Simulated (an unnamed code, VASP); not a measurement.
## Ti3Si13O32 (amorphous 81SiO2-19TiO2 (mol %)) in two plane-wave programs

One calculation is typed for both programs; each brings its own data sets. How far apart do they land? Of the first pair: The structure shown is the start of the unnamed-code relaxation below; VASP solves that cell, so the two are compared at the walk's first step.

Calculated with the unnamed code; plane waves, with VASP 6.6.1 beside it; PBE.

### Step 1. The structure

The cell holds 96 atoms: 26 Si, 6 Ti and 64 O. Cell: a = 11.196 Å, b = 11.196 Å, c = 11.196 Å, α = 90.0°, β = 90.0°, γ = 90.0°. As first built, before any earlier steps moved the atoms or strained the cell (in the runner's words): 96 atoms (26 Si, 6 Ti, 64 O) placed at random at 2.42 g/cm^3, melted at 5000 K for 10 ps at fixed volume with the Morse and Coulomb pair potential with partial charges (Pedone, Malavasi, Menziani, Cormack and Segre, J. Phys. Chem. B 110, 11780 (2006)). Quenched from 5000 K to 300 K at 50 K/ps and fixed volume, held 5 ps, then minimised at fixed cell.

### Step 2. The unnamed code: relaxation, PBE

The unnamed code runs on its default PAW (the set named soft_2) files.

The two programs are compared at the cell with which this relaxation starts, whose forces are those of its first step.

input.yaml reads:

```yaml
crystal:
  lattice:
    - [11.1956, 0.0, 0.0]
    - [0.0, 11.1956, 0.0]
    - [0.0, 0.0, 11.1956]
  atoms:
    - { symbol: Si, position: [0.2935, 0.61605, 0.78708] }
    - { symbol: Si, position: [0.94843, 0.44975, 0.68505] }
    - { symbol: Si, position: [0.65139, 0.85006, 0.24949] }
    - { symbol: Si, position: [0.75384, 0.24105, 0.71031] }
    - { symbol: Si, position: [0.06566, 0.5241, 0.92686] }
    - { symbol: Si, position: [0.42401, 0.77432, 0.61218] }
    - { symbol: Si, position: [0.76933, 0.40412, 0.17869] }
    - { symbol: Si, position: [0.14217, 0.2963, 0.08255] }
    - { symbol: Si, position: [0.53801, 0.5149, 0.55254] }
    - { symbol: Si, position: [0.01048, 0.4011, 0.30132] }
    - { symbol: Si, position: [0.37556, 0.054, 0.7819] }
    - { symbol: Si, position: [0.22086, 0.8869, 0.23524] }
    - { symbol: Si, position: [0.79161, 0.61646, 0.53027] }
    - { symbol: Si, position: [0.93931, 0.61456, 0.15808] }
    - { symbol: Si, position: [0.67789, 0.25441, 0.97659] }
    - { symbol: Si, position: [0.67596, 0.77852, 0.71144] }
    - { symbol: Si, position: [0.12399, 0.75979, 0.45499] }
    - { symbol: Si, position: [0.87338, 0.77124, 0.34305] }
    - { symbol: Si, position: [0.18954, 0.49794, 0.5648] }
    - { symbol: Si, position: [0.52274, 0.15777, 0.57267] }
    - { symbol: Si, position: [0.33719, 0.30168, 0.43052] }
    - { symbol: Si, position: [0.08608, 0.19594, 0.43896] }
    - { symbol: Si, position: [0.50544, 0.4242, 0.28647] }
    - { symbol: Si, position: [0.43406, 0.95486, 0.39564] }
    - { symbol: Si, position: [0.78539, 0.00971, 0.06915] }
    - { symbol: Si, position: [0.01729, 0.07649, 0.19218] }
    - { symbol: Ti, position: [0.5647, 0.52975, 0.83338] }
    - { symbol: Ti, position: [0.86792, 0.97636, 0.80684] }
    - { symbol: Ti, position: [0.40791, 0.19159, 0.03063] }
    - { symbol: Ti, position: [0.12114, 0.99015, 0.63946] }
[... 60 atom lines left out ...]
    - { symbol: O, position: [0.10368, 0.9615, 0.19904] }
    - { symbol: O, position: [0.75027, 0.73953, 0.59304] }
    - { symbol: O, position: [0.43395, 0.04158, 0.07874] }
    - { symbol: O, position: [0.68762, 0.28649, 0.83623] }
    - { symbol: O, position: [0.41233, 0.58116, 0.85452] }
    - { symbol: O, position: [0.03296, 0.33222, 0.42263] }
kpoints:
  mp_grid: { grid: [1, 1, 1] }
hamiltonian:
  xc: pbe
scf:
  occupations: { method: fermi_dirac, width: 0.025 }
output:
  forces: true
relax:
  f_tol: 0.05
  max_steps: 150
  cell: {}
```

Launch:

```console
$ dft run input.yaml --threads 4 --pin off --max-ram 8192MiB --backend cpu --events-out ev --progress --plain --runs-dir out
```

Numbers of over 12 decimals in the logs are rounded to 6 here.

Output:

```text
Engine: dft, aarch64-unknown-linux-gnu
Pseudopotentials: kind: paw
Pseudopotential: Si, paw, valence charge 4, recommended cutoff 420 eV (normal), Si.paw
Pseudopotential: Ti, paw, valence charge 12, recommended cutoff 420 eV (normal), Ti.paw
Pseudopotential: O, paw, valence charge 6, recommended cutoff 420 eV (normal), O.paw
Functional definition: PBE
  parameter kappa = 0.804
  parameter beta = 0.066725
  exchange = pbe_x(kappa = kappa, mu = beta*pi^2/3)
  correlation = pbe_c(beta = beta)
Crystal: 96 atoms, lattice volume = 1403.273 Å³
Basis set: ecut = 420 eV, 27369 PW (Γ), exchange–correlation on 150×150×150 points (8 copies of the dense FFT grid, shifted against one another)
Bands: 376, of which v1, the nominal top of the filled ones, is band 280 counted from 1 (279 counted from 0)
Symmetry: 1 space group operations
Space group: P1 (ITA 1), of the structure as read, at distance tolerance 1.1e-4 Å
k-points: 1
Non-local potential: Si, projectors of the file, l = 0: 2, l = 1: 2, l = 2: 2
Non-local potential: Ti, projectors of the file, l = 0: 3, l = 1: 2, l = 2: 3, l = 3: 1
Non-local potential: O, projectors of the file, l = 0: 2, l = 1: 2, l = 2: 1
PAW form: soft (Blöchl's): semilocal exchange-correlation on the pseudo side does not see the compensation charge
PAW one-centre angular grid: Si, 110 points (default); XC on 64 Gauss nodes
PAW one-centre angular grid: Ti, 590 points (default); XC on 64 Gauss nodes
PAW one-centre angular grid: O, 110 points (default); XC on 64 Gauss nodes
Initial density: superposition of atomic densities (neutral atoms: chi_scale 0, normalization atom), corrected by the library's trained network
Initial wavefunctions: pseudopotential atomic-orbital guess
Functional: x = pbe(κ = 0.804, μ = 0.219515), c = pbe(β = 0.066725)
SCF iter   1: F=—  HF=-67944.902759 eV  |F-HF|=—  |Δ(HF+E_count)|=         —  Δρ=2.79e-3  dr2=1.31e-1  ethr=1.77e-3  ⟨swp⟩=5.0  Hψ=1518  notcnv=0  defer=69
preconditioner: auto → Resta (q_TF=auto, 2.341 Å⁻¹)  ε∞=3.3  [insulator: Δε(μ)=3.504 eV  Ē_g=14.647 eV  σ=0.025 eV  W_gap=1.00  n_scr=304 (ndim 8)  ℏωp=22.4 eV  f_vac=0.234  D(μ)=0.00/eV (n_scr^D=0)  ε∞_Penn≈3.3]
SCF iter   2: F=—  HF=-67944.913316 eV  |F-HF|=—  |Δ(HF+E_count)|=   1.06e-2  Δρ=1.62e-3  dr2=3.46e-2  ethr=2.34e-5  ⟨swp⟩=2.0  Hψ=636  notcnv=0  defer=89
SCF iter   3: F=—  HF=-67944.913168 eV  |F-HF|=—  |Δ(HF+E_count)|=   1.48e-4  Δρ=8.44e-4  dr2=1.45e-2  ethr=6.19e-6  ⟨swp⟩=2.0  Hψ=490  notcnv=0  defer=89
SCF iter   4: F=—  HF=-67944.912739 eV  |F-HF|=—  |Δ(HF+E_count)|=   4.29e-4  Δρ=4.33e-4  dr2=3.35e-3  ethr=2.59e-6  ⟨swp⟩=2.0  Hψ=553  notcnv=0  defer=89
SCF iter   5: F=—  HF=-67944.912172 eV  |F-HF|=—  |Δ(HF+E_count)|=   5.67e-4  Δρ=1.69e-4  dr2=5.40e-4  ethr=5.98e-7  ⟨swp⟩=2.0  Hψ=564  notcnv=0  defer=89
SCF iter   6: F=—  HF=-67944.912126 eV  |F-HF|=—  |Δ(HF+E_count)|=   4.64e-5  Δρ=9.91e-5  dr2=1.67e-4  ethr=9.64e-8  ⟨swp⟩=2.0  Hψ=497  notcnv=0  defer=89
SCF iter   7: F=—  HF=-67944.912101 eV  |F-HF|=—  |Δ(HF+E_count)|=   2.53e-5  Δρ=4.12e-5  dr2=3.02e-5  ethr=2.97e-8  ⟨swp⟩=2.0  Hψ=559  notcnv=0  defer=89
SCF iter   8: F=—  HF=-67944.909869 eV  |F-HF|=—  |Δ(HF+E_count)|=   2.23e-3  Δρ=2.13e-5  dr2=7.46e-6  ethr=5.38e-9  ⟨swp⟩=2.0  Hψ=652  notcnv=0  defer=89
SCF iter   9: F=—  HF=-67944.909868 eV  |F-HF|=—  |Δ(HF+E_count)|=   6.26e-7  Δρ=8.92e-6  dr2=1.55e-6  ethr=1.33e-9  ⟨swp⟩=2.0  Hψ=566  notcnv=0  defer=89
SCF iter  10: F=—  HF=-67944.909868 eV  |F-HF|=—  |Δ(HF+E_count)|=   9.47e-8  Δρ=5.65e-6  dr2=5.35e-7  ethr=2.77e-10  ⟨swp⟩=2.0  Hψ=559  notcnv=0  defer=89
SCF iter  11: F=-67944.909868 eV  HF=-67944.909868 eV  |F-HF|=3.29e-8  |Δ(HF+E_count)|=   1.28e-7  Δρ=1.73e-6  dr2=5.39e-8  ethr=1.79e-11  ⟨swp⟩=2.0  Hψ=1212  notcnv=0
SCF 1 converged in 11 iterations: F = -67944.909868 eV  dr2 = 5.39e-8
  greatest PAW one-centre occupation: 0.999 electrons in one spin orbital (limit 2), on the Ti atom at site 29 (counted from 0), in its partial waves of l = 0
relax step   1: F+E_penalty+E_count = -67944.90986792 eV  Δ(F+E_penalty+E_count) = +0.000e0 eV  max|allowed force component| = 3.193e0 eV/Å  Δτ_max = 0.0000 Å  P = +7.644 GPa  Ω = 1403.273 Å³  (11 SCF iters, dr2 threshold 1.00e-7 eV, accepted)
Crystal: 96 atoms, lattice volume = 1450.232 Å³
Basis set: ecut = 420 eV, 28305 PW (Γ), exchange–correlation on 150×150×150 points (8 copies of the dense FFT grid, shifted against one another)
Initial density: handed on by an earlier stage of this run
Initial wavefunctions: those handed on with the density
iter 1 solved again at ethr=2.14e-4 eV; its pass at ethr=3.10e-3 eV (dr2=1.20e0 eV) is discarded
SCF iter   1: F=—  HF=-67947.966981 eV  |F-HF|=—  |Δ(HF+E_count)|=         —  Δρ=1.09e-2  dr2=1.21e0  ethr=2.14e-4  ⟨swp⟩=10.0  Hψ=1760  notcnv=0  defer=1
[...]
atom  93  O      0.00087300     0.00250608     0.00040637
  atom  94  O      0.00035429     0.00085054    -0.00011567
  atom  95  O      0.00519509    -0.00015773    -0.00009033
  atom  96  O     -0.00153987     0.00411975    -0.00180479
  max |Σ_I F_I| component: 2.48e-5 eV/Å
--- Stress (GPa, compression-positive) ---
        0.008663      -0.000976       0.000653
       -0.000976       0.011147       0.002178
        0.000654       0.002178       0.004371
  P = ⅓ Tr σ = 0.0081 GPa (0.081 kbar)
--- Relaxed structure (9 steps of the walk, 9 accepted, 3 SCFs on fresh bases) ---
  F+E_penalty+E_count = -67950.69373700 eV   max|allowed force component| = 2.061e-2 eV/Å   (the final SCF, on the basis selected at the relaxed cell)
  cell:  # Å, volume = 1490.6203 Å³
    - [11.402944, -0.133583, 0.114930]
    - [-0.133583, 11.646047, 0.442159]
    - [0.114930, 0.442159, 11.244174]
  atoms:
    - { symbol: Si, position: [0.281056, 0.614643, 0.775561] }
    - { symbol: Si, position: [0.942492, 0.450434, 0.684935] }
    - { symbol: Si, position: [0.675117, 0.855525, 0.250243] }
    - { symbol: Si, position: [0.748720, 0.243708, 0.702232] }
    - { symbol: Si, position: [0.062714, 0.510781, 0.919484] }
    - { symbol: Si, position: [0.434277, 0.767419, 0.609957] }
    - { symbol: Si, position: [0.755071, 0.401955, 0.178426] }
    - { symbol: Si, position: [0.151262, 0.295622, 0.078122] }
    - { symbol: Si, position: [0.545874, 0.522814, 0.577571] }
    - { symbol: Si, position: [-0.00511974, 0.377393, 0.284517] }
    - { symbol: Si, position: [0.356033, 0.049355, 0.780388] }
    - { symbol: Si, position: [0.247531, 0.905322, 0.247552] }
    - { symbol: Si, position: [0.791330, 0.624166, 0.548635] }
    - { symbol: Si, position: [0.932727, 0.588410, 0.156480] }
    - { symbol: Si, position: [0.678728, 0.256617, 0.972254] }
    - { symbol: Si, position: [0.669719, 0.778567, 0.709279] }
    - { symbol: Si, position: [0.130515, 0.759825, 0.453005] }
    - { symbol: Si, position: [0.886129, 0.749201, 0.332081] }
    - { symbol: Si, position: [0.186266, 0.499907, 0.566990] }
    - { symbol: Si, position: [0.514138, 0.155415, 0.576887] }
    - { symbol: Si, position: [0.328046, 0.306280, 0.442399] }
    - { symbol: Si, position: [0.084860, 0.193673, 0.425330] }
    - { symbol: Si, position: [0.509911, 0.437932, 0.316095] }
    - { symbol: Si, position: [0.459374, 0.957278, 0.401421] }
    - { symbol: Si, position: [0.802292, 0.021183, 0.066152] }
    - { symbol: Si, position: [0.038572, 0.079551, 0.185280] }
    - { symbol: Ti, position: [0.540020, 0.547223, 0.850416] }
    - { symbol: Ti, position: [0.856185, 0.980823, 0.792762] }
    - { symbol: Ti, position: [0.401509, 0.182379, 0.00988665] }
    - { symbol: Ti, position: [0.112147, 0.981726, 0.628625] }
    - { symbol: Ti, position: [0.556907, 0.641122, 0.119172] }
    - { symbol: Ti, position: [0.410240, 0.895150, 0.018965] }
    - { symbol: O, position: [0.651403, 0.724659, 0.213426] }
    - { symbol: O, position: [0.513181, 0.070012, 0.464727] }
    - { symbol: O, position: [0.348709, 0.983734, 0.310742] }
    - { symbol: O, position: [0.271135, 0.517652, 0.679486] }
    - { symbol: O, position: [0.925345, 0.719933, 0.195797] }
    - { symbol: O, position: [0.899638, 0.574768, 0.626761] }
    - { symbol: O, position: [0.157130, 0.606601, 0.853658] }
    - { symbol: O, position: [0.483017, 0.648436, 0.561369] }
    - { symbol: O, position: [0.905178, 0.037930, 0.161226] }
    - { symbol: O, position: [0.863732, 0.334270, 0.245053] }
    - { symbol: O, position: [0.0010284, 0.574472, 0.029401] }
    - { symbol: O, position: [0.078392, 0.172176, 0.072909] }
    - { symbol: O, position: [0.259579, 0.420785, 0.480190] }
    - { symbol: O, position: [0.566136, 0.904336, 0.325563] }
    - { symbol: O, position: [0.407230, 0.336438, 0.319460] }
    - { symbol: O, position: [0.342486, 0.156670, 0.865970] }
    - { symbol: O, position: [0.867400, 0.970537, 0.952233] }
    - { symbol: O, position: [0.742146, 0.350921, 0.049244] }
    - { symbol: O, position: [0.848350, 0.345496, 0.661809] }
    - { symbol: O, position: [0.586396, 0.537243, 1.006183] }
    - { symbol: O, position: [0.227417, 0.210454, 0.415602] }
    - { symbol: O, position: [0.698525, 0.937797, 0.127810] }
    - { symbol: O, position: [0.635375, 0.393143, 0.261917] }
    - { symbol: O, position: [0.241059, 0.035978, 0.699355] }
[...]
- { symbol: O, position: [0.292532, 0.855906, 0.123141] }
    - { symbol: O, position: [0.797736, 0.536862, 0.149807] }
    - { symbol: O, position: [0.132569, 0.977511, 0.206325] }
    - { symbol: O, position: [0.749568, 0.747240, 0.594146] }
    - { symbol: O, position: [0.447885, 0.038965, 0.063578] }
    - { symbol: O, position: [0.696156, 0.283856, 0.828883] }
    - { symbol: O, position: [0.389154, 0.590482, 0.866684] }
    - { symbol: O, position: [0.020453, 0.319531, 0.418219] }
```

Wall time 3.5 min (4 threads of Arm Neoverse V1, shared host); peak memory 1.9 GiB.

Reading the cycles: dr2 is the Hartree energy of the density residual (eV), the measure of convergence; HF is the Harris–Foulkes estimate of the energy, which meets the free energy F at convergence.

### Step 3. VASP: single point, PBE, start cell, pair 1

The same cell, functional, mesh and smearing now go to VASP, with its own data sets.

Lines of VASP's logs that name or quote its potential files are left out.

INCAR reads:

```
SYSTEM = Ti3Si13O32
PREC = Accurate
ENCUT = 520
EDIFF = 1E-06
NELM = 120
ISMEAR = -1
SIGMA = 0.025
LREAL = Auto
ALGO = Normal
GGA = PE
NBANDS = 352
LASPH = .TRUE.
LORBIT = 11
LWAVE = .FALSE.
LCHARG = .FALSE.
ISIF = 2
GGA_COMPAT = .FALSE.
EFERMI = MIDGAP
NCORE = 2
```

POSCAR reads:

```
Ti3Si13O32
1.0
   11.1956000000      0.0000000000      0.0000000000
    0.0000000000     11.1956000000      0.0000000000
    0.0000000000      0.0000000000     11.1956000000
Si Ti O
26 6 64
Direct
    0.2934992318      0.6160455893      0.7870770660
    0.9484261674      0.4497481153      0.6850459109
    0.6513898317      0.8500571653      0.2494908714
    0.7538407946      0.2410500554      0.7103058344
    0.0656597235      0.5240987531      0.9268641252
    0.4240058594      0.7743220551      0.6121779985
    0.7693290221      0.4041230483      0.1786862696
    0.1421719247      0.2963039051      0.0825502876
    0.5380060024      0.5148987102      0.5525384973
    0.0104773304      0.4011040051      0.3013237343
    0.3755582550      0.0540033585      0.7818964593
    0.2208635535      0.8869019972      0.2352442031
    0.7916056308      0.6164564650      0.5302708207
    0.9393065133      0.6145628640      0.1580799600
    0.6778913144      0.2544124477      0.9765890171
    0.6759619851      0.7785201329      0.7114402087
    0.1239862089      0.7597895602      0.4549912466
    0.8733788274      0.7712404873      0.3430544142
    0.1895387474      0.4979366894      0.5648022437
    0.5227410769      0.1577673372      0.5726714066
    0.3371860374      0.3016810175      0.4305173461
    0.0860784594      0.1959430491      0.4389581621
    0.5054396370      0.4242023652      0.2864696845
    0.4340633820      0.9548572654      0.3956375719
    0.7853889028      0.0097091715      0.0691521669
    0.0172925078      0.0764943371      0.1921826432
    0.5647039909      0.5297527600      0.8333809711
    0.8679213262      0.9763567830      0.8068437600
    0.4079102505      0.1915931259      0.0306281039
    0.1211368752      0.9901479153      0.6394565722
[... 60 atom lines left out ...]
    0.1036835900      0.9615027332      0.1990424810
    0.7502679624      0.7395316017      0.5930365501
    0.4339472650      0.0415788345      0.0787362893
    0.6876183501      0.2864875487      0.8362303048
    0.4123316303      0.5811568831      0.8545232055
    0.0329593769      0.3322198006      0.4226303191
```

KPOINTS reads:

```
Automatic mesh
0
Gamma
1 1 1
0 0 0
```

Potentials, in the order of the species: Si, Ti_sv and O (PBE family, release 64).

Launch:

```console
$ mpirun -np 8 vasp_gam
```

Output:

```text
[banner, memory and clock lines left out]
running    8 mpi-ranks, on    1 nodes
[...]
LDA part: xc-table for (Slater+PW92), standard interpolation
 POSCAR, INCAR and KPOINTS ok, starting setup
[...]
entering main loop
       N       E                     dE             d eps       ncg     rms          rms(c)
DAV:   1     0.669640922094E+04    0.66964E+04   -0.32511E+05   704   0.163E+03
DAV:   2    -0.150930247078E+02   -0.67115E+04   -0.64014E+04   848   0.437E+02
DAV:   3    -0.850740110858E+03   -0.83565E+03   -0.82746E+03   816   0.174E+02
DAV:   4    -0.899869963397E+03   -0.49130E+02   -0.48963E+02  1056   0.410E+01
[...]
DAV:  19    -0.764429136275E+03    0.16394E-05   -0.11505E-05   808   0.827E-03    0.986E-03
DAV:  20    -0.764429134573E+03    0.17022E-05   -0.19993E-06   536   0.605E-03    0.496E-03
DAV:  21    -0.764429133756E+03    0.81747E-06   -0.21498E-06   560   0.550E-03
   1 F= -.76442913E+03 E0= -.76442913E+03  d E =0.000000E+00
```

From OUTCAR (step 3):

```text
  Total       76.4511768     64.2747179     65.8687119     -2.4672508     20.7892012      3.4036225
  in kB       87.2876170     73.3852268     75.2051588     -2.8169670     23.7359306      3.8860631
  external PRESSURE =      78.6260009 kB  Pullay stress =       0.0000000 kB

 POSITION                                       TOTAL-FORCE (eV/Angst)
 -----------------------------------------------------------------------------------
      3.28590      6.89700      8.81180        -0.268203      0.085029     -2.075357
     10.61820      5.03520      7.66950         0.041845      0.819222     -0.031027
      7.29270      9.51690      2.79320         0.822682     -0.324273     -0.123667
      8.43970      2.69870      7.95230        -0.394579     -0.091831      1.295039
[...]
3.04490      5.89410      7.58430         0.730772     -0.808760     -0.016043
     10.24230      8.33010      2.31940         0.228540      1.556540     -1.099823
     10.01380      6.23150      6.78130         1.069140     -0.213198      0.536047
      1.98330      6.70330      9.73540        -0.415626      0.762421      0.951799
      5.25900      7.20950      6.28570        -0.534433     -0.166859     -0.678049
      9.84990      0.60830      1.86620        -0.427568     -0.029771      0.967161
      9.83890      4.01990      2.89800        -0.691841     -1.502271      0.772253
      0.09760      6.67100      0.41430         0.590848      1.223015     -1.165706
      0.75460      1.90780      1.01320        -0.289356     -0.493229     -0.813749
[...]
-----------------------------------------------------------------------------------
    total drift:                               -0.006887      0.027919     -0.011010

  FREE ENERGIE OF THE ION-ELECTRON SYSTEM (eV)
  ---------------------------------------------------
  free  energy   TOTEN  =      -764.4291337556 eV

  energy  without entropy=     -764.4291337556  energy(sigma->0) =     -764.42913376

[... 3 further parts left out ...]
[key lines of the parts left out:]
E-fermi :   2.2692
```

This run has no spin polarisation, so a moment on Ti, if there is one, isn't seen.

### Step 4. Comparison

Known differences besides the potentials themselves: the cutoff is 420 eV in the unnamed code and 520 eV in VASP (PREC = Accurate, projectors in real space). Total energies have different zeros and are not compared.

Forces on 9 of the 96 atoms, those with the largest forces and the largest differences (eV/Å; atoms numbered as in POSCAR):

| atom | unnamed code x, y, z | VASP x, y, z |
| --- | --- | --- |
| Si6 | 1.585, -2.617, 0.193 | 1.552, -2.587, 0.176 |
| Si8 | -2.357, 0.146, 0.962 | -2.349, 0.149, 0.933 |
| Si9 | 0.611, 2.465, 0.935 | 0.594, 2.446, 0.903 |
| Si10 | -0.879, 0.321, -2.446 | -0.868, 0.319, -2.414 |
| Si14 | -0.370, -3.193, 1.879 | -0.348, -3.167, 1.830 |
| Si16 | -1.044, -2.575, -2.083 | -1.040, -2.529, -2.074 |
| Si22 | 0.810, 0.941, -1.899 | 0.804, 0.934, -1.892 |
| Ti27 | -0.146, 1.313, -1.562 | -0.128, 1.232, -1.554 |
| O52 | 1.109, -0.788, 1.075 | 1.157, -0.836, 1.093 |

The forces differ by 17 meV/Å r.m.s., which is 2.0 % of the r.m.s. force of 0.872 eV/Å (both taken over all components).

### Step 5. The unnamed code: relaxation, PBE

This run makes the geometry at which the two programs are then compared. The cell compared in this pair holds 1490.62 Å³, against 1403.27 Å³ for the pair before.

The structure compared here is the end of the unnamed-code relaxation.

This is the run of step 2 again, met here at its other cell.

[end of part 1 of 2]

[Lines on the potential files, build, host, timing and source positions are cut from VASP's logs without a mark.]

[Logs are printed without paths, hosts, clocks, repeated set-up lines and the standing remarks that a program may print on its own settings, such as how far it seeks lower states.]

[Hosts, paths, dates, database ids (printed as entryN), source tags and the programs' standing remarks are cut or masked in the printed files.]

[VASP runs that did not converge can be left out without a line of their own.]
